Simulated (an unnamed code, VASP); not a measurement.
# Cross-check of Te2W between VASP and the unnamed code, part 2 of 2

Wanted: the spread between two codes on one cell, functional and k mesh.  The structure shown is the end of the VASP relaxation below.

VASP 6.6.1 and the unnamed code.

So far: The structure; VASP: relaxation, LDA; the unnamed code: single point, LDA; Comparison.

## Step 5: VASP: band structure, LDA

Level of this step: LDA, no spin polarisation; plane waves and PAW (Te, W) (VASP).

The same path points are solved in both programs, so levels can be compared one by one.

INCAR reads:

```
SYSTEM = Te2W
PREC = Normal
ENCUT = 300
EDIFF = 1E-06
NELM = 120
ISMEAR = 0
SIGMA = 0.05
LREAL = .FALSE.
ALGO = Fast
GGA = CA
NBANDS = 22
LASPH = .TRUE.
LORBIT = 11
LWAVE = .FALSE.
LCHARG = .TRUE.
IDIPOL = 3
LDIPOL = .TRUE.
DIPOL = 0.5 0.5 0.5
LVHAR = .TRUE.
LVACPOTAV = .TRUE.
LELF = .TRUE.
NEDOS = 1500
```

POSCAR reads:

```
Te2W
1.0
    3.5618964630      0.0000000000      0.0000000000
   -1.7809482310      3.0846928220      0.0000000000
    0.0000000000      0.0000000000     18.5910695801
Te W
2 1
Direct
    0.3333333330      0.6666666670      0.5949399717
    0.3333333330      0.6666666670      0.4051338335
    0.0000000000      0.0000000000      0.4999748798
```

KPOINTS reads:

```
Automatic mesh
0
Gamma
9 9 1
0 0 0
```

KPOINTS_OPT reads:

```
Line mode
14
Line-mode
Reciprocal
  0.00000000   0.00000000   0.00000000 GAMMA
  0.50000000   0.00000000   0.00000000 M

  0.50000000   0.00000000   0.00000000 M
  0.33333333   0.33333333   0.00000000 K

  0.33333333   0.33333333   0.00000000 K
  0.00000000   0.00000000   0.00000000 GAMMA
```

The projector-augmented-wave data sets are Te and W (LDA family, release 64).

Command:

```bash
$ mpirun -np 2 vasp_std
```

Numbers of over 12 decimals in the logs are rounded to 6 here.

What it wrote:

```text
[banner, memory and clock lines left out]
running    2 mpi-ranks, on    1 nodes
[...]
LDA part: xc-table for (Slater(with rela. corr.)+CA(PZ))
 , standard interpolation
 POSCAR, INCAR and KPOINTS ok, starting setup
[...]
entering main loop
       N       E                     dE             d eps       ncg     rms          rms(c)
DAV:   1     0.688091275354E+02    0.68809E+02   -0.43284E+03   528   0.393E+02
DAV:   2    -0.152995578964E+02   -0.84109E+02   -0.78886E+02   754   0.101E+02
DAV:   3    -0.224641238192E+02   -0.71646E+01   -0.70692E+01   706   0.319E+01
DAV:   4    -0.226573088442E+02   -0.19319E+00   -0.19313E+00   718   0.594E+00
[...]
RMM:  21    -0.218868239991E+02   -0.58467E-05   -0.11765E-07   536   0.105E-03    0.806E-04
RMM:  22    -0.218868256704E+02   -0.16713E-05   -0.17773E-08   473   0.704E-04    0.555E-04
RMM:  23    -0.218868259857E+02   -0.31530E-06   -0.60646E-09   441   0.659E-04
|                                                                             |
[...]
|     workfunction values.                                                    |
|                                                                             |

   1 F= -.21886826E+02 E0= -.21886826E+02  d E =-.138342E-10
 Start KPOINTS_OPT (optional k-point list driver)
k-point batch [1-12\42]
       N       E                     dE             ncg
DAV:   1    -0.118068248347E+02   -0.19901E+04      528
DAV:   3    -0.109384070346E+04   -0.93826E+02      700
DAV:   4    -0.109638423864E+04   -0.25435E+01      734
DAV:   5    -0.109641295388E+04   -0.28715E-01      750
DAV:   6    -0.109641380492E+04   -0.85104E-03      716
DAV:   7    -0.109641381944E+04   -0.14519E-04      782
DAV:   8    -0.109641381976E+04   -0.32602E-06      504
[...]
k-point batch [37-42\42]
       N       E                     dE             ncg
DAV:   1     0.222330076651E+04   -0.24990E+03      264
DAV:   2     0.174718422294E+04   -0.47612E+03      344
DAV:   3     0.169994383677E+04   -0.47240E+02      352
DAV:   4     0.169865050614E+04   -0.12933E+01      366
DAV:   5     0.169863277020E+04   -0.17736E-01      364
DAV:   6     0.169863211657E+04   -0.65363E-03      368
DAV:   7     0.169863210566E+04   -0.10906E-04      364
DAV:   8     0.169863210515E+04   -0.50728E-06      302
```

From OUTCAR (step 5):

```text
  Total       -2.0139841     -2.0139841     -0.0267557     -0.0000000      0.0000000      0.0000000
  in kB      -15.7967964    -15.7967964     -0.2098598     -0.0000000      0.0000000      0.0000000
  external PRESSURE =     -10.6011509 kB  Pullay stress =       0.0000000 kB

 POSITION                                       TOTAL-FORCE (eV/Angst)
 -----------------------------------------------------------------------------------
     -0.00000      2.05646     11.06057        -0.000000      0.000000      0.001894
     -0.00000      2.05646      7.53187         0.000000      0.000000     -0.029378
      0.00000      0.00000      9.29507         0.000000     -0.000000      0.027484
 -----------------------------------------------------------------------------------
    total drift:                                0.000003     -0.000002      0.000027

  FREE ENERGIE OF THE ION-ELECTRON SYSTEM (eV)
  ---------------------------------------------------
  free  energy   TOTEN  =       -21.8868259857 eV

  energy  without entropy=      -21.8868259857  energy(sigma->0) =      -21.88682599

[... 1 part as in an earlier step ...]

[... 2 further parts left out ...]
[key lines of the parts left out:]
E-fermi :  -0.4595
```

Within 0.02 Å the cell has space group P-6m2; at a tight tolerance a small distortion makes it P3m1.

## Step 6: unnamed code: band structure, LDA

The same cell, functional (in two slightly different forms), mesh and smearing now go to the unnamed code, which takes its cutoff from its data sets.

input.yaml reads:

```yaml
crystal:
  lattice:
    - [3.561896463, 0.0, 0.0]
    - [-1.780948231, 3.084692822, 0.0]
    - [0.0, 0.0, 18.5910695801]
  atoms:
    - { symbol: Te, position: [0.333333333, 0.666666667, 0.5949399717] }
    - { symbol: Te, position: [0.333333333, 0.666666667, 0.4051338335] }
    - { symbol: W, position: [0.0, 0.0, 0.4999748798] }
hamiltonian:
  xc: lda
  pseudopotentials: { kind: paw }
kpoints:
  mp_grid: { grid: [9, 9, 1] }
  band_path:
    path:
      - [0.0, 0.0, 0.0]
      - [0.03846, 0.0, 0.0]
      - [0.07692, 0.0, 0.0]
      - [0.15385, 0.0, 0.0]
      - [0.19231, 0.0, 0.0]
      - [0.26923, 0.0, 0.0]
      - [0.30769, 0.0, 0.0]
      - [0.34615, 0.0, 0.0]
      - [0.42308, 0.0, 0.0]
      - [0.46154, 0.0, 0.0]
      - [0.5, 0.0, 0.0]
      - [0.48718, 0.02564, 0.0]
      - [0.47436, 0.05128, 0.0]
      - [0.44872, 0.10256, 0.0]
      - [0.4359, 0.12821, 0.0]
      - [0.41026, 0.17949, 0.0]
      - [0.39744, 0.20513, 0.0]
      - [0.37179, 0.25641, 0.0]
      - [0.35897, 0.28205, 0.0]
      - [0.34615, 0.30769, 0.0]
      - [0.33333, 0.33333, 0.0]
      - [0.30769, 0.30769, 0.0]
      - [0.25641, 0.25641, 0.0]
      - [0.23077, 0.23077, 0.0]
      - [0.20513, 0.20513, 0.0]
      - [0.15385, 0.15385, 0.0]
      - [0.12821, 0.12821, 0.0]
      - [0.07692, 0.07692, 0.0]
      - [0.05128, 0.05128, 0.0]
      - [0.0, 0.0, 0.0]
    npoints: 1
scf:
  occupations: { method: gaussian, width: 0.05 }
  n_extra_bands: 7
efield:
  axis: 3
  dipole_correction: true
  ramp_width: 0.04
output:
  forces: true
  eigenvalues: true
  write_density: true
  write_potential: true
  elf: true
  volumetric_format: npy
```

Command:

```bash
$ dft run input.yaml --threads 2 --pin off --max-ram 4608MiB --backend cpu --events-out ev --progress --plain --runs-dir out
```

What it wrote:

```text
[...]
Crystal: 3 atoms, lattice volume = 204.267 Å³
Basis set: ecut = 420 eV, 3957 PW (Γ)
Bands: 30, of which v1, the nominal top of the filled ones, is band 23 counted from 1 (22 counted from 0)
Symmetry: 6 space group operations
[...]
k-points: 12 of 81 (time reversal used)
[...]
k-point 0: bands = [... 19 lower, -0.3805, 0.3734, 0.3734, 1.0185, 4.4663, 4.4663, 4.7932, 4.7932, ... 3 higher]
  k-point 1: bands = [... 19 lower, -0.4518, 0.1283, 0.4927, 0.9711, 3.9471, 3.9564, 4.4545, 4.6821, ... 3 higher]
  k-point 2: bands = [... 19 lower, -0.3862, -0.0625, 0.2613, 0.6677, 3.1624, 3.7614, 3.8017, 5.0818, ... 3 higher]
  k-point 11: bands = [... 19 lower, -1.7999, -1.6959, -0.3585, 1.3680, 2.3236, 3.6433, 4.2692, 5.8256, ... 3 higher]
[key lines of the parts left out:]
SCF converged after 9 iterations
Free energy (F): -23784.325735 eV
Fermi energy:    1.845792 eV
Dipole field:    D = 0.000109 V/Å  (p = 0.000123 e·Å, saw-weighted, corrected)
Work function:   Φ+ = 4.5865 eV   Φ− = 4.5886 eV
```

Wall time 13 s (2 threads of Arm Neoverse N1, shared host); peak memory 0.41 GiB; 26 s of CPU time.

## Step 7: Side by side

Compared:

```csv
quantity,unnamed code,VASP,difference
gap over the path points (eV),0.956,0.955,+0.001
```

Levels at points of the path, from each program's valence-band top (eV; 4 filled, then empty):

```csv
k (reciprocal lattice),unnamed code,VASP
0.000 0.000 0.000,-1.75 -0.99 -0.99 -0.35 3.10 3.10 3.42,-1.72 -0.99 -0.99 -0.34 3.13 3.13 3.46
0.038 0.000 0.000,-1.80 -1.03 -0.96 -0.35 3.01 3.13 3.26,-1.78 -1.03 -0.96 -0.35 3.04 3.16 3.29
0.077 0.000 0.000,-1.90 -1.12 -0.91 -0.37 2.80 2.92 3.21,-1.90 -1.12 -0.90 -0.36 2.83 2.95 3.24
0.154 0.000 0.000,-1.69 -1.43 -0.91 -0.47 2.19 2.40 2.84,-1.69 -1.42 -0.88 -0.46 2.22 2.42 2.87
0.192 0.000 0.000,-1.61 -1.55 -1.00 -0.58 1.93 2.35 2.61,-1.61 -1.55 -0.97 -0.58 1.95 2.36 2.63
0.269 0.000 0.000,-1.97 -1.28 -1.23 -0.90 1.70 2.18 2.57,-1.97 -1.24 -1.22 -0.89 1.71 2.19 2.58
0.308 0.000 0.000,-2.13 -1.40 -1.06 -1.03 1.70 2.01 2.78,-2.13 -1.36 -1.05 -1.03 1.71 2.02 2.79
0.346 0.000 0.000,-2.27 -1.49 -1.10 -0.90 1.75 1.87 3.00,-2.27 -1.45 -1.10 -0.89 1.75 1.88 3.01
0.423 0.000 0.000,-2.46 -1.59 -1.02 -0.67 1.71 1.90 3.40,-2.46 -1.56 -1.01 -0.66 1.71 1.89 3.41
0.462 0.000 0.000,-2.51 -1.61 -0.93 -0.61 1.68 1.97 3.15,-2.51 -1.58 -0.92 -0.59 1.67 1.96 3.17
```

At this near-relaxed geometry the largest component of a force difference is 5 meV/Å. Among the levels compared (up to four filled and three empty ones at each point), filled levels agree within 36 meV and empty ones within 35 meV.

## Step 8: Summary of results

```yaml
difference_in_gap_on_the_k_mesh_single_point_lda: 0.0012 eV
difference_in_gap_over_the_path_points_band_structure_lda: 8.0e-4 eV
```

The difference in gap on the k mesh is 0.0012 eV (single point, LDA), within the 0.08 eV picked in this series as the mark of a large difference. Differences of this kind measure data sets and numerical settings, not the functional's error against experiment.

[Lines on the potential files, build, host, timing and source positions are cut from VASP's logs without a mark.]

[Logs are printed without paths, hosts, clocks, repeated set-up lines and the standing remarks that a program may print on its own settings, such as how far it seeks lower states.]

[Hosts, paths, dates, database ids (printed as entryN), source tags and the programs' standing remarks are cut or masked in the printed files.]
